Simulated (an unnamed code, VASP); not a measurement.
**Sc2Pt: VASP beside the unnamed code**

Contents of INCAR:

```
PREC = Accurate
ENCUT = 520
EDIFF = 1E-7
ISMEAR = 0
SIGMA = 0.1
LREAL = False
LASPH = True
NELM = 100
ALGO = Fast
ISIF = 2
LWAVE = False
LCHARG = False
GGA = PE
NBANDS = 23
```

File KPOINTS:

```
regular mesh
0
Gamma
  12 12 12
```

The input POSCAR:

```
Sc2Pt
1.0
    0.0000000000      3.3198200568      3.3198200568
    3.3198200568      0.0000000000      3.3198200568
    3.3198200568      3.3198200568      0.0000000000
Sc Pt
2 1
Direct
    0.2500000000      0.2500000000      0.2500000000
    0.7500000000      0.7500000000      0.7500000000
    0.0000000000      0.0000000000      0.0000000000
```

Input for the unnamed code:

```yaml
crystal:
  lattice:
    - [0.0, 3.3198200568, 3.3198200568]
    - [3.3198200568, 0.0, 3.3198200568]
    - [3.3198200568, 3.3198200568, 0.0]
  atoms:
    - { symbol: Sc, position: [0.25, 0.25, 0.25] }
    - { symbol: Sc, position: [0.75, 0.75, 0.75] }
    - { symbol: Pt, position: [0.0, 0.0, 0.0] }
basis:
  ecutwfc: 420
kpoints:
  mp_grid: { grid: [12, 12, 12] }
hamiltonian:
  xc: pbe
scf:
  occupations: { method: gaussian, width: 0.1 }
output:
  forces: true
  stress: true
  eigenvalues: true
```

Alike in both runs: task single point; functional PBE; k mesh 12 × 12 × 12; occupations gaussian, width 0.1 eV; no spin polarisation.

|  | VASP | unnamed code |
| --- | --- | --- |
| version | VASP 6.6.1 | unnamed code |
| potentials or method | VASP PAW PBE potentials, release 64 (Sc_sv, Pt) | scalar-relativistic, plane waves, PAW |
| plane-wave cutoff (eV) | 520 | 420 |
| valence electrons in the cell | 32 | 40 |

The unnamed code gave:

| Property | Result |
| --- | --- |
| gap on the k mesh at the Fermi level (eV) | none |
| pressure (GPa) | -6.3 |

Problem. Estimate VASP's values.

Solution. gap on the k mesh at the Fermi level (eV): none; pressure (GPa): -6.2.

A gap of «none» marks a metal or a gap that the smearing closes. The two sets of potentials don't hold the same shells in valence.

The runs have no spin-orbit coupling, so splittings on Pt are missing.
